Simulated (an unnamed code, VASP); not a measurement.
## AlP in two plane-wave programs

Wanted: the spread between two codes on one cell, functional and k mesh. The structure shown is the end of the unnamed-code relaxation below.

Main program and level: unnamed code; plane waves, with VASP 6.6.1 beside it; RPBE.

## Step 1: The starting structure

The structure is cubic, space group F-43m (No. 216). The conventional cell has a = 5.499 Å, b = 5.499 Å, c = 5.499 Å, α = 90.00°, β = 90.00°, γ = 90.00°. Nearest to Al lie 4 P at 2.38 Å. Nearest to P lie 4 Al at 2.38 Å. Farther neighbours are not listed.

As a file:

```cif
data_structure
_symmetry_space_group_name_H-M 'P 1'
_symmetry_Int_Tables_number 1
_cell_length_a 3.8885
_cell_length_b 3.8885
_cell_length_c 3.8885
_cell_angle_alpha 60.000
_cell_angle_beta 60.000
_cell_angle_gamma 60.000
_cell_volume 41.58
loop_
_atom_site_label
_atom_site_type_symbol
_atom_site_fract_x
_atom_site_fract_y
_atom_site_fract_z
_atom_site_occupancy
Al1 Al 0.00000 0.00000 0.00000 1
P2 P 0.25000 0.25000 0.25000 1
```

## Step 2: unnamed code: relaxation, RPBE

The unnamed code runs on its default PAW (the set named soft_2) files.

This run makes the geometry at which the two programs are then compared.

File input.yaml:

```yaml
crystal:
  lattice:
    - [0.0, 2.7717537071, 2.7717537071]
    - [2.7717537071, 0.0, 2.7717537071]
    - [2.7717537071, 2.7717537071, 0.0]
  atoms:
    - { symbol: Al, position: [0.0, 0.0, 0.0] }
    - { symbol: P, position: [0.25, 0.25, 0.25] }
kpoints:
  mp_grid: { grid: [8, 8, 8] }
hamiltonian:
  xc: rpbe
scf:
  occupations: { method: fixed }
output:
  forces: true
  stress: true
  eigenvalues: true
relax:
  adjacent_minimum: "off"
  f_tol: 0.001
  max_steps: 60
  cell: { stress_tol: 0.05, p_target: 2.0 }
```

Run with:

```console
> dft run input.yaml --threads 4 --pin off --max-ram 8192MiB --backend cpu --events-out ev --progress --plain --runs-dir out
```

Numbers of over 12 decimals in the logs are rounded to 6 here.

The program printed:

```text
Engine: dft, aarch64-unknown-linux-gnu
Pseudopotentials: kind: paw
Pseudopotential: Al, paw, valence charge 3, recommended cutoff 420 eV (normal), Al.paw
Pseudopotential: P, paw, valence charge 5, recommended cutoff 420 eV (normal), P.paw
Functional definition: RPBE
  parameter kappa = 0.804
  parameter beta = 0.066725
  exchange = rpbe_x(kappa = kappa, mu = beta*pi^2/3)
  correlation = pbe_c(beta = beta)
Crystal: 2 atoms, lattice volume = 42.589 Å³
Basis set: ecut = 420 eV, 869 PW (Γ), exchange–correlation on 54×54×54 points (8 copies of the dense FFT grid, shifted against one another)
Bands: 8, of which v1, the nominal top of the filled ones, is band 4 counted from 1 (3 counted from 0)
Symmetry: 24 space group operations
Space group: F-43m (ITA 216), of the structure as read, at distance tolerance 3.5e-5 Å
k-points: 29 of 512 (time reversal used)
Non-local potential: Al, projectors of the file, l = 0: 2, l = 1: 2, l = 2: 1
Non-local potential: P, projectors of the file, l = 0: 2, l = 1: 2, l = 2: 2
PAW form: soft (Blöchl's): semilocal exchange-correlation on the pseudo side does not see the compensation charge
PAW frozen core: Al, regenerated for the run's functional, and the local potential with it (the file was generated under x = pbe(κ = 0.804, μ = 0.219515), c = pbe(β = 0.066725))
PAW frozen core: P, regenerated for the run's functional, and the local potential with it (the file was generated under x = pbe(κ = 0.804, μ = 0.219515), c = pbe(β = 0.066725))
PAW one-centre angular grid: Al, 110 points (default); XC on 64 Gauss nodes
PAW one-centre angular grid: P, 110 points (default); XC on 64 Gauss nodes
Initial density: superposition of atomic densities (neutral atoms: chi_scale 0, normalization atom), corrected by the library's trained network
Initial wavefunctions: pseudopotential atomic-orbital guess
Functional: x = rpbe, c = pbe(β = 0.066725)
SCF iter   1: F=—  HF=-1300.651766 eV  |F-HF|=—  |Δ(HF+E_count)|=         —  Δρ=1.73e-3  dr2=1.13e-3  ethr=1.77e-3  ⟨swp⟩=5.4  Hψ=1699  notcnv=0  defer=51
preconditioner: auto → none  [insulator: Δε(μ)=1.737 eV  Ē_g=9.802 eV  n_scr=8 (ndim 8)  ℏωp=16.1 eV  f_vac=0.000  ε∞_Penn≈3.7]
SCF iter   2: F=—  HF=-1300.651412 eV  |F-HF|=—  |Δ(HF+E_count)|=   3.54e-4  Δρ=7.05e-4  dr2=1.38e-4  ethr=1.42e-5  ⟨swp⟩=2.5  Hψ=623  notcnv=0  defer=54
SCF iter   3: F=—  HF=-1300.651437 eV  |F-HF|=—  |Δ(HF+E_count)|=   2.44e-5  Δρ=1.11e-4  dr2=2.78e-6  ethr=1.73e-6  ⟨swp⟩=2.2  Hψ=407  notcnv=0  defer=52
SCF iter   4: F=—  HF=-1300.651423 eV  |F-HF|=—  |Δ(HF+E_count)|=   1.41e-5  Δρ=1.96e-5  dr2=1.07e-7  ethr=3.47e-8  ⟨swp⟩=2.3  Hψ=346  notcnv=0  defer=44
iter 5 did not close the SCF: its close was put off for the readings that it lacked (scf_convergence_deferred on its scf_iter line)
SCF iter   5: F=-1300.651423 eV  HF=-1300.651423 eV  |F-HF|=1.62e-8  |Δ(HF+E_count)|=   2.75e-7  Δρ=6.15e-6  dr2=2.32e-8  ethr=1.33e-9  ⟨swp⟩=2.0  Hψ=348  notcnv=0  defer=44
SCF iter   6: F=-1300.651423 eV  HF=-1300.651423 eV  |F-HF|=3.98e-10  |Δ(HF+E_count)|=   7.89e-9  Δρ=1.04e-6  dr2=4.25e-10  ethr=2.90e-10  ⟨swp⟩=7.0  Hψ=1803  notcnv=0
SCF 1 converged in 6 iterations: F = -1300.651423 eV  dr2 = 4.25e-10
  greatest PAW one-centre occupation: 0.779 electrons in one spin orbital (limit 2), on the P atom at site 1 (counted from 0), in its partial waves of l = 0
relax step   1: F+E_penalty+E_count = -1300.65142282 eV  Δ(F+E_penalty+E_count) = +0.000e0 eV  max|allowed force component| = 1.758e-16 eV/Å  Δτ_max = 0.0000 Å  P = +0.005 GPa  Ω = 42.589 Å³  (6 SCF iters, dr2 threshold 1.00e-7 eV, accepted)
[...]
relax step   2: F+E_penalty+E_count = -1300.64749154 eV  Δ(F+E_penalty+E_count) = +3.931e-3 eV  max|allowed force component| = 6.823e-17 eV/Å  Δτ_max = 0.0000 Å  P = +1.614 GPa  Ω = 41.768 Å³  energy of the carried Pulay correction = +1.445e-4 eV  (4 SCF iters, dr2 threshold 2.00e-7 eV, accepted)
[...]
relax step   3: F+E_penalty+E_count = -1300.64535008 eV  Δ(F+E_penalty+E_count) = +2.141e-3 eV  max|allowed force component| = 5.898e-17 eV/Å  Δτ_max = 0.0000 Å  P = +2.013 GPa  Ω = 41.575 Å³  energy of the carried Pulay correction = +1.788e-4 eV  (4 SCF iters, dr2 threshold 2.00e-7 eV, accepted)
[...]
relax step   4: F+E_penalty+E_count = -1300.64519707 eV  Δ(F+E_penalty+E_count) = +1.530e-4 eV  max|allowed force component| = 5.898e-17 eV/Å  Δτ_max = 0.0000 Å  P = +2.006 GPa  Ω = 41.575 Å³  stress off target by 5.76e-3 GPa  SCF on the basis re-selected at this cell (its energy is not comparable with the rows above)  (6 SCF iters)
basis re-selected at this cell: Δ(F+E_penalty+E_count) = +1.530e-4 eV, ΔP = -0.007 GPa vs the last step (what re-selecting the basis moved, of the pressure what is left beyond the Pulay correction that the steps carried, after the strain that the cell walked since its last selection, with what the two solves' SCF thresholds leave and, on support functions, any second-order correction that the steps lacked; it is no m [...]
SCF converged after 6 iterations
Free energy (F): -1300.645197 eV
Harris-Foulkes:  -1300.645197 eV  (|F-HF|=1.36e-12)
Internal energy: -1300.645197 eV  (E = F + TS)
E sigma→0 (E₀):  -1300.645197 eV
Fermi energy:    4.921168 eV
--- Per-component energies (eV) ---
  E_band       = 4.398325
  E_kinetic    = 93.318991
  E_local      = -83.009433  (includes V_loc(G=0)·N_el)
  E_nonlocal   = 43.477508
  E_hartree    = 25.485749
  E_xc         = -101.589975
  E_vxc        = -89.683950  (∫ρ·V_xc dr)
  E_paw        = -1042.689034  (= ΣΔE_a)
  E_vpaw       = -10.676288  (= ΣTr[D̂ρ^β])
  E_aug_tail   = 0.000002  (compensation charges beyond the density's cutoff)
  E_ewald      = -235.591194
  E_core_change = -0.047811  (= ΣΔE_core)
  E_smearing   = -0.000000  (= −TS)
  E_closure    = -0.000000  (closes the sum)
  Σ components = -1300.645197   (vs F -1300.645197, Δ=0.00e0)
--- Forces (eV/Å), atoms counted from 1 ---
  atom   1  Al     0.00000000    -0.00000000    -0.00000000
  atom   2  P     -0.00000000    -0.00000000     0.00000000
  max |Σ_I F_I| component: 4.63e-17 eV/Å
--- Stress (GPa, compression-positive) ---
        2.005761       0.000000      -0.000000
        0.000000       2.005761       0.000000
        0.000000       0.000000       2.005761
  P = ⅓ Tr σ = 2.0058 GPa (20.058 kbar)
--- Band table (eV; the first three rows and the last of 29) ---
  k-point 0: bands = ["-6.4353", "4.9212", "4.9212", "4.9212", "8.1852", "9.4935", "9.4935", "9.4935"]
  k-point 1: bands = ["-6.2678", "3.7253", "4.7771", "4.7771", "8.6150", "9.7702", "9.7702", "10.0008"]
  k-point 2: bands = ["-5.7974", "1.8176", "4.4894", "4.4894", "8.2626", "10.0768", "10.0768", "11.8209"]
  k-point 28: bands = ["-4.1339", "0.0951", "1.8568", "2.2055", "9.3040", "10.8126", "11.1245", "11.2944"]
--- Relaxed structure (3 steps of the walk, 3 accepted, 1 SCFs on fresh bases) ---
  F+E_penalty+E_count = -1300.64519707 eV   max|allowed force component| = 5.898e-17 eV/Å   (the final SCF, on the basis selected at the relaxed cell)
  cell:  # Å, volume = 41.5754 Å³
    - [0, 2.749595, 2.749595]
    - [2.749595, 0, 2.749595]
    - [2.749595, 2.749595, 0]
  atoms:
    - { symbol: Al, position: [0, 0, 0] }
    - { symbol: P, position: [0.25, 0.25, 0.25] }
```

Run time: 1.5 s. Hardware: 4 threads of Arm Neoverse V2, shared host; peak memory 0.31 GiB.

The column dr2 measures how far the density is from self-consistency, as an energy; F and HF (Harris–Foulkes) agree once it is small.

## Step 3: VASP: single point, RPBE, pair 1

The same cell, functional and mesh now go to VASP, with its own data sets.

Lines of VASP's logs that name or quote its potential files are left out.

File INCAR:

```
SYSTEM = AlP
PREC = Accurate
ENCUT = 500
EDIFF = 1E-06
NELM = 120
ISMEAR = 0
SIGMA = 0.01
LREAL = .FALSE.
ALGO = Normal
GGA = RP
NBANDS = 10
LORBIT = 11
LWAVE = .FALSE.
LCHARG = .FALSE.
ISIF = 2
LASPH = .TRUE.
GGA_COMPAT = .FALSE.
EFERMI = MIDGAP
```

File POSCAR:

```
AlP
1.0
    0.0000000000      2.7495945155      2.7495945155
    2.7495945155      0.0000000000      2.7495945155
    2.7495945155      2.7495945155      0.0000000000
Al P
1 1
Direct
    0.0000000000      0.0000000000      0.0000000000
    0.2500000000      0.2500000000      0.2500000000
```

File KPOINTS:

```
Automatic mesh
0
Gamma
8 8 8
0 0 0
```

The projector-augmented-wave data sets are Al and P (PBE family, release 64).

Run with:

```console
> mpirun -np 1 vasp_std
```

The program printed:

```text
[banner, memory and clock lines left out]
running    1 mpi-ranks, on    1 nodes
 distrk:  each k-point on    1 cores,    1 groups
 distr:  one band on    1 cores,    1 groups

 POSCAR found type information on POSCAR AlP
 POSCAR found :  2 types and       2 ions
|                                                                             |
|               ----> ADVICE to this user running VASP <----                  |
|                                                                             |
|     You enforced a specific xc type in the INCAR file but a different       |
|     [... a line on the potential file left out ...]
|     I HOPE YOU KNOW WHAT YOU ARE DOING!                                     |
|                                                                             |

 LDA part: xc-table for (Slater+PW92), standard interpolation
 POSCAR, INCAR and KPOINTS ok, starting setup
 FFT: planning ... GRIDC
 FFT: planning ... GRID_SOFT
 FFT: planning ... GRID
 WAVECAR not read
 entering main loop
       N       E                     dE             d eps       ncg     rms          rms(c)
DAV:   1     0.132023653925E+02    0.13202E+02   -0.31969E+03   580   0.601E+02
DAV:   2    -0.924872175888E+01   -0.22451E+02   -0.21624E+02   784   0.916E+01
DAV:   3    -0.101251342730E+02   -0.87641E+00   -0.87464E+00   734   0.188E+01
DAV:   4    -0.101325013494E+02   -0.73671E-02   -0.73664E-02   716   0.205E+00
DAV:   5    -0.101326187406E+02   -0.11739E-03   -0.11739E-03   738   0.235E-01    0.522E+00
DAV:   6    -0.985539702808E+01    0.27722E+00   -0.60273E-01   614   0.311E+00    0.333E+00
DAV:   7    -0.982526222728E+01    0.30135E-01   -0.22656E-01   706   0.213E+00    0.155E+00
DAV:   8    -0.982944244641E+01   -0.41802E-02   -0.19458E-02   628   0.768E-01    0.290E-01
DAV:   9    -0.982943907144E+01    0.33750E-05   -0.63278E-04   698   0.159E-01    0.132E-01
DAV:  10    -0.982985702743E+01   -0.41796E-03   -0.83369E-04   632   0.169E-01    0.368E-02
DAV:  11    -0.982985680647E+01    0.22096E-06   -0.47158E-05   820   0.312E-02    0.103E-02
DAV:  12    -0.982986174225E+01   -0.49358E-05   -0.86544E-06   632   0.185E-02    0.744E-03
DAV:  13    -0.982986260729E+01   -0.86504E-06   -0.20677E-06   638   0.782E-03
   1 F= -.98298626E+01 E0= -.98298626E+01  d E =0.000000E+00
```

(Continued in part 2 of 2.)

[Lines on the potential files, build, host, timing and source positions are cut from VASP's logs without a mark.]

[Logs are printed without paths, hosts, clocks, repeated set-up lines and the standing remarks that a program may print on its own settings, such as how far it seeks lower states.]

[Hosts, paths, dates, database ids (printed as entryN), source tags and the programs' standing remarks are cut or masked in the printed files.]

[VASP runs that did not converge can be left out without a line of their own.]
